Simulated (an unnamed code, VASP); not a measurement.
## ZnBr2: VASP beside the unnamed code

Wanted: the spread between two codes on one cell, functional and k mesh. The cell comes out of the VASP series on this material, whose earlier steps may have relaxed, scaled or displaced it; both programs get it as it stands.

Main program and level: unnamed code; plane waves, with VASP 6.6.1 beside it; single point at PBEsol, single point at PBEsol, spin-orbit coupling and band structure at PBEsol.

## Step 1: The structure

Symmetry: C2/m, No. 12, monoclinic system. The conventional cell has a = 6.321 Å, b = 4.281 Å, c = 7.066 Å, α = 90.00°, β = 100.11°, γ = 90.00°. Nearest to Zn lie 6 Br at 2.42 to 2.83 Å. Nearest to Br lie 3 Zn at 2.42 to 2.83 Å. Farther neighbours and most contacts between anions are not listed.

## Step 2: unnamed code: single point, PBEsol

The unnamed code runs on its default PAW (the set named soft_2) files.

A single point gives forces, pressure and levels at one fixed geometry, so differences don't come from the geometry; what else differs is listed under the comparison.

Contents of input.yaml:

```yaml
crystal:
  lattice:
    - [3.16047, -2.140532, 0.0]
    - [3.16047, 2.140532, 0.0]
    - [-1.24067, 0.0, 6.955843]
  atoms:
    - { symbol: Zn, position: [0.0, 0.0, 0.0] }
    - { symbol: Br, position: [0.2703384834, 0.2703384834, 0.7969717345] }
    - { symbol: Br, position: [0.7296615166, 0.7296615166, 0.2030282655] }
hamiltonian:
  xc: pbesol
  pseudopotentials: { kind: paw }
kpoints:
  mp_grid: { grid: [8, 8, 4] }
scf:
  occupations: { method: gaussian, width: 0.02 }
  n_extra_bands: 4
output:
  forces: true
  stress: true
  eigenvalues: true
```

Command:

```bash
> dft run input.yaml --threads 2 --pin off --max-ram 4608MiB --backend cpu --events-out ev --progress --plain --runs-dir out
```

Numbers of over 12 decimals in the logs are rounded to 6 here.

The program printed:

```text
scf.n_extra_bands = 4 over 13 filled bands (N_el = 26.0): the run solves 17 bands
Engine: dft, aarch64-unknown-linux-gnu
Pseudopotentials: kind: paw
Pseudopotential: Zn, paw, valence charge 12, recommended cutoff 420 eV (normal), Zn.paw
Pseudopotential: Br, paw, valence charge 7, recommended cutoff 420 eV (normal), Br.paw
Functional definition: PBEsol
  exchange = pbesol_x
  correlation = pbesol_c
Crystal: 3 atoms, lattice volume = 94.114 Å³
Basis set: ecut = 420 eV, 1853 PW (Γ), exchange–correlation on 54×54×96 points (8 copies of the dense FFT grid, shifted against one another)
Bands: 17, of which v1, the nominal top of the filled ones, is band 13 counted from 1 (12 counted from 0)
Symmetry: 4 space group operations
Space group: C2/m (ITA 12), of the structure as read, at distance tolerance 4.5e-5 Å
k-points: 78 of 256
Non-local potential: Zn, projectors of the file, l = 0: 2, l = 1: 2, l = 2: 3, l = 3: 1
Non-local potential: Br, projectors of the file, l = 0: 2, l = 1: 2, l = 2: 2
PAW form: soft (Blöchl's): semilocal exchange-correlation on the pseudo side does not see the compensation charge
PAW frozen core: Zn, regenerated for the run's functional, and the local potential with it (the file was generated under x = pbe(κ = 0.804, μ = 0.219515), c = pbe(β = 0.066725))
PAW frozen core: Br, regenerated for the run's functional, and the local potential with it (the file was generated under x = pbe(κ = 0.804, μ = 0.219515), c = pbe(β = 0.066725))
PAW one-centre angular grid: Zn, 590 points (default); XC on 64 Gauss nodes
PAW one-centre angular grid: Br, 110 points (default); XC on 64 Gauss nodes
Initial density: superposition of atomic densities (neutral atoms: chi_scale 0, normalization atom), corrected by the library's trained network
Initial wavefunctions: pseudopotential atomic-orbital guess
Functional: x = pbesol(κ = 0.804, μ = 0.123457), c = pbesol(β = 0.046)
SCF iter   1: F=—  HF=-8756.128637 eV  |F-HF|=—  |Δ(HF+E_count)|=         —  Δρ=3.06e-3  dr2=8.68e-3  ethr=1.77e-3  ⟨swp⟩=6.4  Hψ=7677  notcnv=0
preconditioner: auto → Resta (q_TF=auto, 2.202 Å⁻¹)  ε∞=3.9  [insulator: Δε(μ)=3.064 eV  Ē_g=11.368 eV  σ=0.020 eV  W_gap=1.00  n_scr=20 (ndim 8)  ℏωp=19.5 eV  f_vac=0.198  D(μ)=0.00/eV (n_scr^D=0)  ε∞_Penn≈3.9]
SCF iter   2: F=—  HF=-8756.126909 eV  |F-HF|=—  |Δ(HF+E_count)|=   1.73e-3  Δρ=1.12e-3  dr2=2.03e-3  ethr=3.34e-5  ⟨swp⟩=2.3  Hψ=3336  notcnv=0
SCF iter   3: F=—  HF=-8756.126677 eV  |F-HF|=—  |Δ(HF+E_count)|=   2.32e-4  Δρ=9.30e-4  dr2=5.11e-4  ethr=7.79e-6  ⟨swp⟩=2.0  Hψ=2491  notcnv=0
SCF iter   4: F=—  HF=-8756.126548 eV  |F-HF|=—  |Δ(HF+E_count)|=   1.29e-4  Δρ=2.07e-4  dr2=3.26e-5  ethr=1.97e-6  ⟨swp⟩=2.8  Hψ=2416  notcnv=0
SCF iter   5: F=—  HF=-8756.126567 eV  |F-HF|=—  |Δ(HF+E_count)|=   1.83e-5  Δρ=5.86e-5  dr2=6.56e-6  ethr=1.25e-7  ⟨swp⟩=2.5  Hψ=2263  notcnv=0
SCF iter   6: F=—  HF=-8756.126567 eV  |F-HF|=—  |Δ(HF+E_count)|=   2.03e-7  Δρ=1.96e-5  dr2=3.07e-7  ethr=2.52e-8  ⟨swp⟩=2.7  Hψ=2183  notcnv=0
SCF iter   7: F=-8756.126567 eV  HF=-8756.126567 eV  |F-HF|=1.52e-8  |Δ(HF+E_count)|=   4.65e-7  Δρ=2.84e-6  dr2=9.83e-9  ethr=3.85e-10  ⟨swp⟩=6.0  Hψ=6906  notcnv=0
SCF 1 converged in 7 iterations: F = -8756.126567 eV  dr2 = 9.83e-9
  greatest PAW one-centre occupation: 0.989 electrons in one spin orbital (limit 2), on the Zn atom at site 0 (counted from 0), in its partial waves of l = 2
SCF converged after 7 iterations
Free energy (F): -8756.126567 eV
Harris-Foulkes:  -8756.126567 eV  (|F-HF|=1.52e-8)
Internal energy: -8756.126567 eV  (E = F + TS)
E sigma→0 (E₀):  -8756.126567 eV
Fermi energy:    2.937436 eV
--- Per-component energies (eV) ---
  E_band       = -90.832822
  E_kinetic    = 395.860262
  E_local      = -3224.708263  (includes V_loc(G=0)·N_el)
  E_nonlocal   = 760.245359
  E_hartree    = 1330.530261
  E_xc         = -656.295431
  E_vxc        = -257.067752  (∫ρ·V_xc dr)
  E_paw        = -6200.613564  (= ΣΔE_a)
  E_vpaw       = -426.224472  (= ΣTr[D̂ρ^β])
  E_aug_tail   = -0.000365  (compensation charges beyond the density's cutoff)
  E_ewald      = -1162.126722
  E_core_change = 0.981896  (= ΣΔE_core)
  E_smearing   = -0.000000  (= −TS)
  E_closure    = -0.000000  (closes the sum)
  Σ components = -8756.126567   (vs F -8756.126567, Δ=0.00e0)
--- Forces (eV/Å), atoms counted from 1 ---
  atom   1  Zn     0.00000000     0.00000000     0.00000000
  atom   2  Br    -0.02171845     0.00000000     0.02194157
  atom   3  Br     0.02171845     0.00000000    -0.02194157
  max |Σ_I F_I| component: 3.47e-18 eV/Å
--- Stress (GPa, compression-positive) ---
       -1.667116       0.000000       0.100470
        0.000000      -2.962286       0.000000
        0.100470       0.000000      -0.227616
  P = ⅓ Tr σ = -1.6190 GPa (-16.190 kbar)
--- Band table (eV; the first three rows and the last of 78) ---
  k-point 0: bands = [... 9 lower, 0.8854, 1.0713, 1.2270, 1.2931, 4.4838, 6.3654, 7.8133, 9.6287]
  k-point 1: bands = [... 9 lower, 0.8981, 1.0559, 1.1330, 1.2552, 4.7855, 6.3821, 7.8274, 9.3072]
  k-point 2: bands = [... 9 lower, 0.9139, 1.0374, 1.0421, 1.2541, 5.0916, 6.3917, 7.8417, 9.0293]
  k-point 77: bands = [... 9 lower, -0.7450, -0.0132, 0.7434, 0.9264, 4.8748, 7.3168, 9.3729, 9.5163]
```

Run time: 3.3 s. Hardware: 2 threads of Arm Neoverse V2, shared host; peak memory 0.4 GiB; 6.4 s of CPU time.

The run ends at a pressure of -1.62 GPa, with forces up to 0.031 eV/Å.

## Step 3: VASP: single point, PBEsol

The same cell, functional, mesh and smearing now go to VASP, with its own data sets and cutoff.

Lines of VASP's logs that name or quote its potential files are left out.

Contents of INCAR:

```
SYSTEM = ZnBr2
PREC = Accurate
ENCUT = 400
EDIFF = 1E-08
NELM = 100
ISMEAR = 0
SIGMA = 0.02
LREAL = .FALSE.
ALGO = Normal
GGA = PS
NBANDS = 19
LORBIT = 11
LWAVE = .FALSE.
LCHARG = .FALSE.
KPAR = 4
```

Contents of POSCAR:

```
ZnBr2
1.0
    3.1604700000     -2.1405320000      0.0000000000
    3.1604700000      2.1405320000      0.0000000000
   -1.2406700000      0.0000000000      6.9558430000
Zn Br
1 2
Direct
    0.0000000000      0.0000000000      0.0000000000
    0.2703384834      0.2703384834      0.7969717345
    0.7296615166      0.7296615166      0.2030282655
```

Contents of KPOINTS:

```
Automatic mesh
0
Gamma
8 8 4
0 0 0
```

Contents of KPOINTS_OPT:

```
points round the band edges
26
Reciprocal
  0.5000000000   0.0000000000   0.5000000000 1
  0.0000000000   0.0000000000   0.0000000000 1
  0.4959759646  -0.0040240354   0.5015796701 1
  0.5040240354   0.0040240354   0.4984203299 1
  0.5027254100  -0.0027254100   0.5000000000 1
  0.4972745900   0.0027254100   0.5000000000 1
  0.5000000000   0.0000000000   0.4911435456 1
  0.5000000000   0.0000000000   0.5088564544 1
  0.4849098673  -0.0150901327   0.5059237629 1
  0.5150901327   0.0150901327   0.4940762371 1
  0.5102202875  -0.0102202875   0.5000000000 1
  0.4897797125   0.0102202875   0.5000000000 1
  0.5000000000   0.0000000000   0.4667882961 1
  0.5000000000   0.0000000000   0.5332117039 1
 -0.0040240354  -0.0040240354   0.0015796701 1
  0.0040240354   0.0040240354  -0.0015796701 1
  0.0027254100  -0.0027254100   0.0000000000 1
 -0.0027254100   0.0027254100   0.0000000000 1
  0.0000000000   0.0000000000  -0.0088564544 1
  0.0000000000   0.0000000000   0.0088564544 1
 -0.0150901327  -0.0150901327   0.0059237629 1
  0.0150901327   0.0150901327  -0.0059237629 1
  0.0102202875  -0.0102202875   0.0000000000 1
 -0.0102202875   0.0102202875   0.0000000000 1
  0.0000000000   0.0000000000  -0.0332117039 1
  0.0000000000   0.0000000000   0.0332117039 1
```

The projector-augmented-wave data sets are Zn and Br (PBE family, release 64).

Command:

```bash
> mpirun -np 4 vasp_std
```

The program printed:

```text
[banner, memory and clock lines left out]
running    4 mpi-ranks, on    1 nodes
 distrk:  each k-point on    1 cores,    4 groups
 distr:  one band on    1 cores,    1 groups

 POSCAR found type information on POSCAR ZnBr
 POSCAR found :  2 types and       3 ions
|                                                                             |
|               ----> ADVICE to this user running VASP <----                  |
|                                                                             |
|     You enforced a specific xc type in the INCAR file but a different       |
|     [... a line on the potential file left out ...]
|     I HOPE YOU KNOW WHAT YOU ARE DOING!                                     |
|                                                                             |

 LDA part: xc-table for (Slater+PW92), standard interpolation
 POSCAR, INCAR and KPOINTS ok, starting setup
 FFT: planning ... GRIDC
 FFT: planning ... GRID_SOFT
 FFT: planning ... GRID
 WAVECAR not read
 entering main loop
       N       E                     dE             d eps       ncg     rms          rms(c)
DAV:   1     0.159960479352E+03    0.15996E+03   -0.10375E+04  2964   0.110E+03
DAV:   2     0.700660102846E+01   -0.15295E+03   -0.14708E+03  3565   0.253E+02
DAV:   3    -0.774563615325E+01   -0.14752E+02   -0.14701E+02  3445   0.838E+01
DAV:   4    -0.797382889032E+01   -0.22819E+00   -0.22806E+00  3687   0.115E+01
DAV:   5    -0.797556695876E+01   -0.17381E-02   -0.17380E-02  3506   0.924E-01    0.611E+00
DAV:   6    -0.758254169998E+01    0.39303E+00   -0.84423E-01  3397   0.323E+01    0.453E+00
DAV:   7    -0.755121994244E+01    0.31322E-01   -0.37265E-01  3346   0.438E+00    0.159E+00
DAV:   8    -0.754857432027E+01    0.26456E-02   -0.23764E-02  3765   0.207E+00    0.342E-01
DAV:   9    -0.754807396001E+01    0.50036E-03   -0.50799E-03  3589   0.153E+00    0.707E-02
DAV:  10    -0.754807437617E+01   -0.41617E-06   -0.74956E-04  3858   0.421E-01    0.451E-02
DAV:  11    -0.754810694969E+01   -0.32574E-04   -0.11766E-04  3227   0.133E-01    0.170E-02
DAV:  12    -0.754810926911E+01   -0.23194E-05   -0.36246E-05  3608   0.103E-01    0.787E-03
DAV:  13    -0.754810920665E+01    0.62463E-07   -0.48099E-06  3627   0.511E-02    0.256E-03
DAV:  14    -0.754810988238E+01   -0.67573E-06   -0.12843E-06  3191   0.961E-03    0.144E-03
DAV:  15    -0.754810987845E+01    0.39236E-08   -0.26901E-07  3612   0.747E-03    0.508E-04
DAV:  16    -0.754810990033E+01   -0.21877E-07   -0.16586E-08  2712   0.177E-03    0.348E-04
DAV:  17    -0.754810990271E+01   -0.23797E-08   -0.95383E-09  2494   0.208E-03
   1 F= -.75481099E+01 E0= -.75481099E+01  d E =-.702774E-16
 Start KPOINTS_OPT (optional k-point list driver)
k-point batch [1-26\26]
       N       E                     dE             ncg
DAV:   1     0.245968913163E+04   -0.91174E+04      988
DAV:   2    -0.163220814845E+04   -0.40919E+04     1218
DAV:   3    -0.202115605958E+04   -0.38895E+03     1129
DAV:   4    -0.202749098569E+04   -0.63349E+01     1143
DAV:   5    -0.202755177495E+04   -0.60789E-01     1151
DAV:   6    -0.202755276682E+04   -0.99186E-03     1189
DAV:   7    -0.202755279060E+04   -0.23784E-04     1140
DAV:   8    -0.202755279131E+04   -0.70736E-06     1185
DAV:   9    -0.202755279133E+04   -0.21801E-07      964
DAV:  10    -0.202755279133E+04   -0.14722E-08      760
```

From OUTCAR (step 3):

```text
ion  position               nearest neighbor table
   1  0.000  0.000  0.000-   2 2.42   3 2.42   3 2.83   3 2.83   2 2.83   2 2.83
   2  0.270  0.270  0.797-   1 2.42   1 2.83   1 2.83
   3  0.730  0.730  0.203-   1 2.42   1 2.83   1 2.83

  LATTYP: Found a base centered monoclinic cell.
 ALAT       =     6.3209400000
 B/A-ratio  =     0.6772828092
 C/A-ratio  =     1.1178119037
 COS(beta)  =    -0.1755924679

 Subroutine GETGRP returns: Found  4 space group operations
 (whereof  4 operations were pure point group operations)

The static configuration has the point symmetry C_2h.

 Found     78 irreducible k-points:

   k-points           NKPTS =     78   k-points in BZ     NKDIM =     78   number of bands    NBANDS=     19

   dimension x,y,z NGX =    28 NGY =   28 NGZ =   48
   dimension x,y,z NGXF=    56 NGYF=   56 NGZF=   96

   ENCUT  =  400.0 eV  29.40 Ry    5.42 a.u.   6.22  6.22 11.52*2*pi/ulx,y,z

   NELECT =      26.0000    total number of electrons

 k-points in reciprocal lattice and weights: Automatic mesh
   0.00000000  0.00000000  0.00000000       0.004
   0.12500000  0.00000000  0.00000000       0.016
   0.25000000  0.00000000  0.00000000       0.016
   0.37500000  0.00000000  0.00000000       0.016
   0.50000000  0.00000000  0.00000000       0.008
   0.12500000  0.12500000  0.00000000       0.008
   0.25000000  0.12500000  0.00000000       0.016
   0.37500000  0.12500000  0.00000000       0.016
   0.50000000  0.12500000  0.00000000       0.016
[...]
-0.37500000  0.37500000  0.50000000       0.008
   0.50000000  0.50000000  0.50000000       0.004

 average (electrostatic) potential at core
       1 -38.8093       2 -65.3932       3 -65.3932

 E-fermi :  -1.1401

 k-point     1 :       0.0000    0.0000    0.0000
  band No.  band energies     occupation
    ...
      9      -2.1776      2.00000
     10      -1.7505      2.00000
     11      -1.5641      2.00000
     12      -1.4094      2.00000
     13      -1.3407      2.00000
     14       1.8391      0.00000
     15       3.7203      0.00000
     16       5.1651      0.00000
     17       6.9874      0.00000
     18       7.7904      0.00000
    ...

 k-point     2 :       0.1250    0.0000    0.0000
  band No.  band energies     occupation
    ...
      9      -2.5197      2.00000
     10      -2.1134      2.00000
     11      -1.8434      2.00000
     12      -1.4622      2.00000
     13      -1.3086      2.00000
     14       2.3277      0.00000
     15       4.2209      0.00000
     16       5.1365      0.00000
     17       6.9799      0.00000
     18       8.0839      0.00000
    ...

 k-point     3 :       0.2500    0.0000    0.0000
  band No.  band energies     occupation
    ...
      9      -3.3122      2.00000
     10      -2.7470      2.00000
     11      -2.1179      2.00000
     12      -1.4909      2.00000
     13      -1.3221      2.00000
     14       2.8759      0.00000
     15       4.6819      0.00000
     16       5.6979      0.00000
     17       7.3540      0.00000
     18       8.0533      0.00000
    ...

  Total       -0.9690295     -1.8105277     -0.1688458      0.0000000      0.0000000      0.0023090
  in kB      -16.4965985    -30.8221268     -2.8744033      0.0000000      0.0000000      0.0393087
  external PRESSURE =     -16.7310429 kB  Pullay stress =       0.0000000 kB

  energy-cutoff  :      400.00
  volume of cell :       94.11
      direct lattice vectors                 reciprocal lattice vectors
     3.160470000 -2.140532000  0.000000000     0.158204318 -0.233586791  0.028217910
     3.160470000  2.140532000  0.000000000     0.158204318  0.233586791  0.028217910
    -1.240670000  0.000000000  6.955843000     0.000000000  0.000000000  0.143764027

 POSITION                                       TOTAL-FORCE (eV/Angst)
 -----------------------------------------------------------------------------------
      0.00000      0.00000      0.00000        -0.000000      0.000000      0.000000
      0.72001      0.00000      5.54361        -0.001585      0.000000      0.000035
      4.36026      0.00000      1.41223         0.001585      0.000000     -0.000035
 -----------------------------------------------------------------------------------
    total drift:                               -0.000000     -0.000000     -0.000000

  FREE ENERGIE OF THE ION-ELECTRON SYSTEM (eV)
  ---------------------------------------------------
  free  energy   TOTEN  =        -7.5481099027 eV

  energy  without entropy=       -7.5481099027  energy(sigma->0) =       -7.54810990

 total charge
# of ion       s       p       d       tot
------------------------------------------
    1        0.459   0.326   9.811  10.596
    2        1.608   3.210   0.017   4.835
    3        1.608   3.210   0.017   4.835
--------------------------------------------------
tot          3.675   6.746   9.845  20.266

[... 3 further parts left out ...]
```

The gap is read on the k-mesh alone, so it is an upper bound where the band edges lie off the mesh. The PAW data sets were made with PBE, which is usual practice but a small mismatch for other functionals.

## Step 4: Comparison

Known differences besides the PAW data sets themselves: the cutoff is 420 eV in the unnamed code and 400 eV in VASP; the unnamed code makes its cores anew for this functional, VASP keeps those of its PBE data sets; VASP leaves aspherical gradient terms in its spheres out (LASPH is not set), the unnamed code keeps them. Total energies have different zeros and are not compared.

Compared:

| quantity | unnamed code | VASP | difference |
| --- | --- | --- | --- |
| pressure (GPa) | -1.62 | -1.67 | +0.05 |
| gap on the k mesh (eV) | 3.093 | 3.085 | +0.008 |

At this near-relaxed geometry the largest component of a force difference is 22 meV/Å. The unnamed code's pressure holds a Pulay correction of 0.04 GPa; VASP's holds none.

## Step 5: Looking for the cause

The difference is large enough to ask for its cause, so further runs change the set-up of one program at a time, as the table lists.

| run | r.m.s. force difference (meV/Å) |
| --- | --- |
| as above | 14 |
| cores kept as stored, as VASP does, whose cores stay as stored | 13 |
| unnamed code's larger PAW set (cutoff 800 eV) | 14 |
| norm-conserving potentials (cutoff 1143 eV) | 14 |

Wall times of the further runs, in the table's order: the unnamed code 3.2 s, the unnamed code 16 s and the unnamed code 14 s, on 2 threads of Arm Neoverse V2, shared host.

(Part 1 of 2 ends here.)

[Lines on the potential files, build, host, timing and source positions are cut from VASP's logs without a mark.]

[Logs are printed without paths, hosts, clocks, repeated set-up lines and the standing remarks that a program may print on its own settings, such as how far it seeks lower states.]

[Hosts, paths, dates, database ids (printed as entryN), source tags and the programs' standing remarks are cut or masked in the printed files.]
